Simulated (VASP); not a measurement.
# Sc3InB (Pm-3m) in VASP: a series of runs

Sc3InB is run at these levels: r2SCAN; tasks: single point.

Everything below comes from runs of VASP 6.6.1. Logs are shortened: lines on timing, memory, paths and dates and some standing lists are left out, and cuts for length are marked.

## Step 1: The cell of the first run

Symmetry: Pm-3m, No. 221, cubic system. The conventional cell has a = 4.715 Å, b = 4.715 Å, c = 4.715 Å, α = 90.00°, β = 90.00°, γ = 90.00°. Within 3.1 Å of Sc (site symmetry 4/mmm) lie 2 B at 2.36 Å. In (site symmetry m-3m) has 12 Sc at 3.33 Å and 8 B at 4.08 Å within 4.4 Å. Within 3.1 Å of B (site symmetry m-3m) lie 6 Sc at 2.36 Å.

## Step 2: Single point, r2SCAN

The input, POSCAR:

```
Sc3InB
1.0
    4.7147666400      0.0000000000      0.0000000000
    0.0000000000      4.7147666400      0.0000000000
    0.0000000000      0.0000000000      4.7147666400
Sc In B
3 1 1
Direct
    0.0000000000      0.5000000000      0.5000000000
    0.5000000000      0.0000000000      0.5000000000
    0.5000000000      0.5000000000      0.0000000000
    0.0000000000      0.0000000000      0.0000000000
    0.5000000000      0.5000000000      0.5000000000
```

The input, INCAR.step1:

```
SYSTEM = Sc3InB
PREC = Accurate
ENCUT = 520
ISMEAR = -1
SIGMA = 0.1
LREAL = .FALSE.
LASPH = .TRUE.
NELM = 100
NBANDS = 32
GGA = PE
ALGO = Normal
EDIFF = 1E-4
LWAVE = .TRUE.
LCHARG = .FALSE.
```

The input, INCAR.step2:

```
SYSTEM = Sc3InB
PREC = Accurate
ENCUT = 520
EDIFF = 1E-6
ISMEAR = -1
SIGMA = 0.1
LREAL = .FALSE.
LASPH = .TRUE.
NELM = 100
ALGO = Normal
ISIF = 2
LWAVE = .FALSE.
LCHARG = .TRUE.
METAGGA = R2SCAN
LMIXTAU = .TRUE.
LELF = .TRUE.
LVHAR = .TRUE.
NBANDS = 32
ISTART = 1
```

The input, KPOINTS:

```
Automatic mesh
0
G
  7 7 7
  0 0 0
```

Potentials or basis: VASP PAW PBE potentials, release 64 (Sc_sv, In_d, B).

On the command line:

```bash
$ cat potpaw_PBE.64/Sc_sv/POTCAR potpaw_PBE.64/In_d/POTCAR potpaw_PBE.64/B/POTCAR > POTCAR
$ cp INCAR.step1 INCAR
$ mpirun -np 1 vasp_std > vasp.out
$ cp INCAR.step2 INCAR
$ mpirun -np 1 vasp_std > vasp.out
```

OUTCAR:

```text
SYSTEM = Sc3InB
   PREC = Accurate
   ENCUT = 520
   EDIFF = 1E-6
   ISMEAR = -1
   LREAL = .FALSE.
   LASPH = .TRUE.
   NELM = 100
   ISIF = 2
   METAGGA = R2SCAN
   ISTART = 1

 ion  position               nearest neighbor table
   1  0.000  0.500  0.500-   5 2.36   5 2.36   4 3.33   2 3.33   3 3.33   4 3.33   2 3.33   4 3.33
                             4 3.33   2 3.33   3 3.33   3 3.33   3 3.33   2 3.33
   2  0.500  0.000  0.500-   5 2.36   5 2.36   4 3.33   1 3.33   3 3.33   4 3.33   1 3.33   3 3.33
                             3 3.33   3 3.33   1 3.33   4 3.33   4 3.33   1 3.33
   3  0.500  0.500  0.000-   5 2.36   5 2.36   4 3.33   1 3.33   1 3.33   2 3.33   2 3.33   2 3.33
                             4 3.33   2 3.33   1 3.33   4 3.33   1 3.33   4 3.33
   4  0.000  0.000  0.000-   1 3.33   2 3.33   3 3.33   1 3.33   2 3.33   1 3.33   3 3.33   1 3.33
                             2 3.33   3 3.33   2 3.33   3 3.33
   5  0.500  0.500  0.500-   1 2.36   2 2.36   3 2.36   3 2.36   2 2.36   1 2.36

  LATTYP: Found a simple cubic cell.
 ALAT       =     4.7147666400

  Lattice vectors:

 A1 = (   4.7147666400,   0.0000000000,   0.0000000000)
 A2 = (   0.0000000000,   4.7147666400,   0.0000000000)
 A3 = (   0.0000000000,   0.0000000000,   4.7147666400)

Analysis of symmetry for initial positions (statically):
=====================================================================
 Subroutine PRICEL returns:
 Original cell was already a primitive cell.

 Routine SETGRP: Setting up the symmetry group for a
 simple cubic supercell.

 Subroutine GETGRP returns: Found 48 space group operations
 (whereof 48 operations were pure point group operations)
 out of a pool of 48 trial point group operations.

The static configuration has the point symmetry O_h .

Analysis of symmetry for dynamics (positions and initial velocities):
=====================================================================
 Subroutine PRICEL returns:
 Original cell was already a primitive cell.

 Routine SETGRP: Setting up the symmetry group for a
 simple cubic supercell.

 Subroutine GETGRP returns: Found 48 space group operations
 (whereof 48 operations were pure point group operations)
 out of a pool of 48 trial point group operations.

The dynamic configuration has the point symmetry O_h .

 Subroutine INISYM returns: Found 48 space group operations
 (whereof 48 operations are pure point group operations),
 and found     1 'primitive' translations

----------------------------------------------------------------------------------------

                                     Primitive cell

  volume of cell :     104.8047

  direct lattice vectors                    reciprocal lattice vectors
     4.714766640  0.000000000  0.000000000     0.212099575  0.000000000  0.000000000
     0.000000000  4.714766640  0.000000000     0.000000000  0.212099575  0.000000000
     0.000000000  0.000000000  4.714766640     0.000000000  0.000000000  0.212099575

  length of vectors
     4.714766640  4.714766640  4.714766640     0.212099575  0.212099575  0.212099575

  position of ions in fractional coordinates (direct lattice)
     0.000000000  0.500000000  0.500000000
     0.500000000  0.000000000  0.500000000
     0.500000000  0.500000000  0.000000000
     0.000000000  0.000000000  0.000000000
     0.500000000  0.500000000  0.500000000

  ion indices of the primitive-cell ions
   primitive index   ion index
                 1           1
                 2           2
                 3           3
                 4           4
                 5           5

----------------------------------------------------------------------------------------

 KPOINTS: Automatic mesh

Automatic generation of k-mesh.
 Grid dimensions read from file:
 generate k-points for:    7    7    7

 Generating k-lattice:

  Cartesian coordinates                     Fractional coordinates (reciprocal lattice)
     0.030299939  0.000000000  0.000000000     0.142857143  0.000000000  0.000000000
     0.000000000  0.030299939  0.000000000     0.000000000  0.142857143  0.000000000
     0.000000000  0.000000000  0.030299939     0.000000000  0.000000000  0.142857143

  Length of vectors
     0.030299939  0.030299939  0.030299939

  Shift w.r.t. Gamma in fractional coordinates (k-lattice)
     0.000000000  0.000000000  0.000000000

 Subroutine IBZKPT returns following result:
 ===========================================

 Found     20 irreducible k-points:

 Following reciprocal coordinates:
            Coordinates               Weight
  0.000000  0.000000  0.000000      1.000000
  0.142857  0.000000  0.000000      6.000000
  0.285714  0.000000  0.000000      6.000000
  0.428571  0.000000  0.000000      6.000000
  0.142857  0.142857  0.000000     12.000000
  0.285714  0.142857  0.000000     24.000000
[... 12 lines left out ...]
  0.428571  0.428571  0.285714     24.000000
  0.428571  0.428571  0.428571      8.000000
   k-points           NKPTS =     20   k-points in BZ     NKDIM =     20   number of bands    NBANDS=     32
   number of dos      NEDOS =    301   number of ions     NIONS =      5
   total plane-waves  NPLWV =  46656
   dimension x,y,z NGX =    36 NGY =   36 NGZ =   36
   dimension x,y,z NGXF=    72 NGYF=   72 NGZF=   72
   ions per type =               3   1   1
   NGX,Y,Z   is equivalent  to a cutoff of  12.69, 12.69, 12.69 a.u.
   NGXF,Y,Z  is equivalent  to a cutoff of  25.39, 25.39, 25.39 a.u.
 SYSTEM =  Sc3InB
   PREC   = accura    normal or accurate (medium, high low for compatibility)
   ISTART =      1    job   : 0-new  1-cont  2-samecut
   ICHARG =      0    charge: 1-file 2-atom 10-const
   ISPIN  =      1    spin polarized calculation?
   LNONCOLLINEAR =      F non collinear calculations
   LSORBIT =      F    spin-orbit coupling
   LASPH  =      T    aspherical Exc in radial PAW
   ENCUT  =  520.0 eV  38.22 Ry    6.18 a.u.   8.77  8.77  8.77*2*pi/ulx,y,z
   NELM   =    100;   NELMIN=  2; NELMDL=  0     # of ELM steps
   EDIFF  = 0.1E-05   stopping-criterion for ELM
   LREAL  =      F    real-space projection
   EDIFFG = 0.1E-04   stopping-criterion for IOM
   NSW    =      0    number of steps for IOM
   IBRION =     -1    ionic relax: 0-MD 1-quasi-New 2-CG
   NFREE  =      0    steps in history (QN), initial steepest desc. (CG)
   ISIF   =      2    stress and relaxation
   ISYM   =      2    0-nonsym 1-usesym 2-fastsym
   POTIM  = 0.5000    time-step for ionic-motion
   TEBEG  =    0.0;   TEEND  =   0.0 temperature during run
   PSTRESS=    0.0 pullay stress
   NELECT =      49.0000    total number of electrons
   NUPDOWN=      -1.0000    fix difference up-down
   EMIN   =  10.00;   EMAX   =-10.00  energy-range for DOS
   EFERMI =   0.00;   METHOD = LEGACY
   ISMEAR =    -1;   SIGMA  =   0.10  broadening in eV -4-tet -1-fermi 0-gaus
   EFERMI_NEDOS =   21; number of points for ismear=-14 and -15
   IALGO  =     38    algorithm
   IMIX   =      4    mixing-type and parameters
     AMIX     =   0.40;   BMIX     =  1.00
     AMIX_MAG =   1.60;   BMIX_MAG =  1.00
  volume/ion in A,a.u.               =      20.96       141.45
  Fermi-wavevector in a.u.,A,eV,Ry     =   1.270613  2.401111 21.966029  1.614458
  Thomas-Fermi vector in A             =   2.403591
   LORBIT       =      0    0 simple, 1 ext, 2 COOP (PROOUT), +10 PAW based schemes
   METAGGA = R2SCAN    functional components
   LHFCALC =     F    Hartree Fock is set to
   AEXX    =    0.0000 exact exchange contribution
   IVDW    =     0    specifies the selected vdW correction
   LEPSILON=     F    determine dielectric tensor
   LRPA    =     F    only Hartree local field effects (RPA)
 non-spin polarized calculation
  energy-cutoff  :      520.00
  volume of cell :      104.80
 maximum number of plane-waves:      2849
 NGX is ok and might be reduce to    36
   NGX = 17   NGY = 17   NGZ = 17

 number of electron      49.0000002 magnetization

 Free energy of the ion-electron system (eV)
  ---------------------------------------------------
  ext. energy  EPLUGINS =         0.00000000
  ---------------------------------------------------
  free energy    TOTEN  =       -66.56159627 eV

  energy without entropy =      -66.43315738  energy(sigma->0) =      -66.49737682

 E-fermi :   4.3757     XC(G=0): -10.9090

 val. band max:        4.3589354634   @ k =   0.2857   0.2857   0.0000
 cond. band min:       4.3961884669   @ k =   0.1429   0.1429   0.0000
 fundamental gap:      0.0372530035
 Fermi energy:         4.3757466140

 k-point     1 :       0.0000    0.0000    0.0000
  band No.  band energies     occupation
      1     -46.8525      2.00000
      2     -46.8034      2.00000
      3     -46.8034      2.00000
      4     -24.6250      2.00000
      5     -24.6250      2.00000
      6     -24.6250      2.00000
[... 24 lines left out ...]
     31       7.7225      0.00000
     32       7.7225      0.00000

 k-point     2 :       0.1429    0.0000    0.0000
  band No.  band energies     occupation
      1     -46.8503      2.00000
      2     -46.8056      2.00000
      3     -46.8034      2.00000
      4     -24.6195      2.00000
      5     -24.6195      2.00000
      6     -24.6182      2.00000
[... 24 lines left out ...]
     31       7.1733      0.00000
     32       7.8747      0.00000

 k-point     3 :       0.2857    0.0000    0.0000
  band No.  band energies     occupation
      1     -46.8445      2.00000
      2     -46.8114      2.00000
      3     -46.8034      2.00000
      4     -24.6050      2.00000
      5     -24.6050      2.00000
      6     -24.6013      2.00000
[... 24 lines left out ...]
     31       7.1748      0.00000
     32       7.8421      0.00000

 k-point     4 :       0.4286    0.0000    0.0000
  band No.  band energies     occupation
      1     -46.8375      2.00000
      2     -46.8183      2.00000
      3     -46.8034      2.00000
      4     -24.5889      2.00000
      5     -24.5889      2.00000
      6     -24.5856      2.00000
[... 514 lines left out ...]
     31       7.0241      0.00000
     32       7.5606      0.00000

 k-point    19 :       0.4286    0.4286    0.2857
  band No.  band energies     occupation
      1     -46.8233      2.00000
      2     -46.8188      2.00000
      3     -46.8168      2.00000
      4     -24.6508      2.00000
      5     -24.6339      2.00000
      6     -24.6316      2.00000
[... 24 lines left out ...]
     31       6.7529      0.00000
     32       7.5549      0.00000

 k-point    20 :       0.4286    0.4286    0.4286
  band No.  band energies     occupation
      1     -46.8212      2.00000
      2     -46.8188      2.00000
      3     -46.8188      2.00000
      4     -24.6514      2.00000
      5     -24.6494      2.00000
      6     -24.6494      2.00000
[... 24 lines left out ...]
     31       6.5739      0.00000
     32       7.6054      0.00000

------------------------ aborting loop because EDIFF is reached ----------------------------------------

  FORCE on cell =-STRESS in cart. coord.  units (eV):
  Direction    XX          YY          ZZ          XY          YZ          ZX
  --------------------------------------------------------------------------------------
  -------------------------------------------------------------------------------------
  Total       -0.8830430     -0.8830430     -0.8830430     -0.0000000     -0.0000000     -0.0000000
  in kB      -13.4993182    -13.4993182    -13.4993182     -0.0000000     -0.0000000     -0.0000000
  external PRESSURE =     -13.4993182 kB  Pullay stress =       0.0000000 kB

 VOLUME and BASIS-vectors are now :
 -----------------------------------------------------------------------------
  energy-cutoff  :      520.00
  volume of cell :      104.80
      direct lattice vectors                 reciprocal lattice vectors
     4.714766640  0.000000000  0.000000000     0.212099575  0.000000000  0.000000000
     0.000000000  4.714766640  0.000000000     0.000000000  0.212099575  0.000000000
     0.000000000  0.000000000  4.714766640     0.000000000  0.000000000  0.212099575

 POSITION                                       TOTAL-FORCE (eV/Angst)
 -----------------------------------------------------------------------------------
      0.00000      2.35738      2.35738         0.000000      0.000000      0.000000
      2.35738      0.00000      2.35738         0.000000      0.000000      0.000000
      2.35738      2.35738      0.00000         0.000000      0.000000      0.000000
      0.00000      0.00000      0.00000         0.000000      0.000000      0.000000
      2.35738      2.35738      2.35738         0.000000      0.000000      0.000000
 -----------------------------------------------------------------------------------
    total drift:                                0.000000      0.000000      0.000000

  FREE ENERGIE OF THE ION-ELECTRON SYSTEM (eV)
  ---------------------------------------------------
  free  energy   TOTEN  =       -66.5615962659 eV

  energy  without entropy=      -66.4331573776  energy(sigma->0) =      -66.49737682
```

It took 2 min on 1 thread of Intel Xeon 6975P-C (Granite Rapids), shared host; peak memory 0.25 GiB.

What came out:

```yaml
Free_energy: -66.5616 eV
Pressure: -1.3 GPa
Band_gap_on_the_k_mesh: zero (an odd number of electrons rules out a gap without spin polarisation)
```

Caveat: the PAW data sets were made with another functional, which shifts forces and pressure a little; spin-orbit coupling is left out, which moves the levels of the heavy elements.

## Step 3: Single point, r2SCAN

This run uses another cell than the first one, of 21.37 Å³/atom.

POSCAR, as its differences from that of step 2:

```diff
@@ -2,5 +2,5 @@
 1.0
-    4.7147666400      0.0000000000      0.0000000000
-    0.0000000000      4.7147666400      0.0000000000
-    0.0000000000      0.0000000000      4.7147666400
+    4.7453828700      0.0000000000      0.0000000000
+    0.0000000000      4.7453828700      0.0000000000
+    0.0000000000      0.0000000000      4.7453828700
 Sc In B
```

The input, INCAR.step1:

```
SYSTEM = Sc3InB
  ALGO = Normal
  EDIFF = 1E-4
  ENCUT = 520
  GGA = PE
  ISMEAR = -1
  LASPH = .True.
  LCHARG = .False.
  LREAL = .False.
  LWAVE = .True.
  NBANDS = 32
  NELM = 60
  PREC = Accurate
  SIGMA = 0.1
```

The input, INCAR.step2:

```
SYSTEM = Sc3InB
  ALGO = Normal
  EDIFF = 1E-6
  ENCUT = 520
  ISIF = 2
  ISMEAR = -1
  ISTART = 1
  LASPH = .True.
  LCHARG = .True.
  LELF = .True.
  LMIXTAU = .True.
  LREAL = .False.
  LVHAR = .True.
  LWAVE = .False.
  METAGGA = R2SCAN
  NBANDS = 32
  NELM = 60
  PREC = Accurate
  SIGMA = 0.1
```

The input, KPOINTS:

```
k-points
0
Gamma
  7 7 7
  0 0 0
```

Potentials or basis: VASP PAW PBE potentials, release 64 (Sc_sv, In_d, B).

On the command line:

```bash
$ cat potpaw_PBE.64/Sc_sv/POTCAR potpaw_PBE.64/In_d/POTCAR potpaw_PBE.64/B/POTCAR > POTCAR
$ cp INCAR.step1 INCAR
$ mpirun -np 1 vasp_std > vasp.out
$ cp INCAR.step2 INCAR
$ mpirun -np 1 vasp_std > vasp.out
```

Run time: 1.8 min. Hardware: 1 thread of Intel Xeon 6975P-C (Granite Rapids), shared host; peak memory 0.25 GiB.

Results (log left out):

- Free energy: -66.5360 eV
- Pressure: -2.8 GPa
- Band gap on the k mesh: zero (an odd number of electrons rules out a gap without spin polarisation)

Levels at points of the mesh, in eV from the Fermi level:
| k point | band 22 | band 23 | band 24 | band 25 | band 26 | band 27 | band 28 | band 29 |
| --- | --- | --- | --- | --- | --- | --- | --- | --- |
| (0.00, 0.00, 0.00) | -0.38 | 0.10 | 0.10 | 0.48 | 0.48 | 0.48 | 2.82 | 2.82 |

Caveat: the PAW data sets were made with another functional, which shifts forces and pressure a little; spin-orbit coupling is left out, which moves the levels of the heavy elements.

(Part 1 of 2 ends here.)
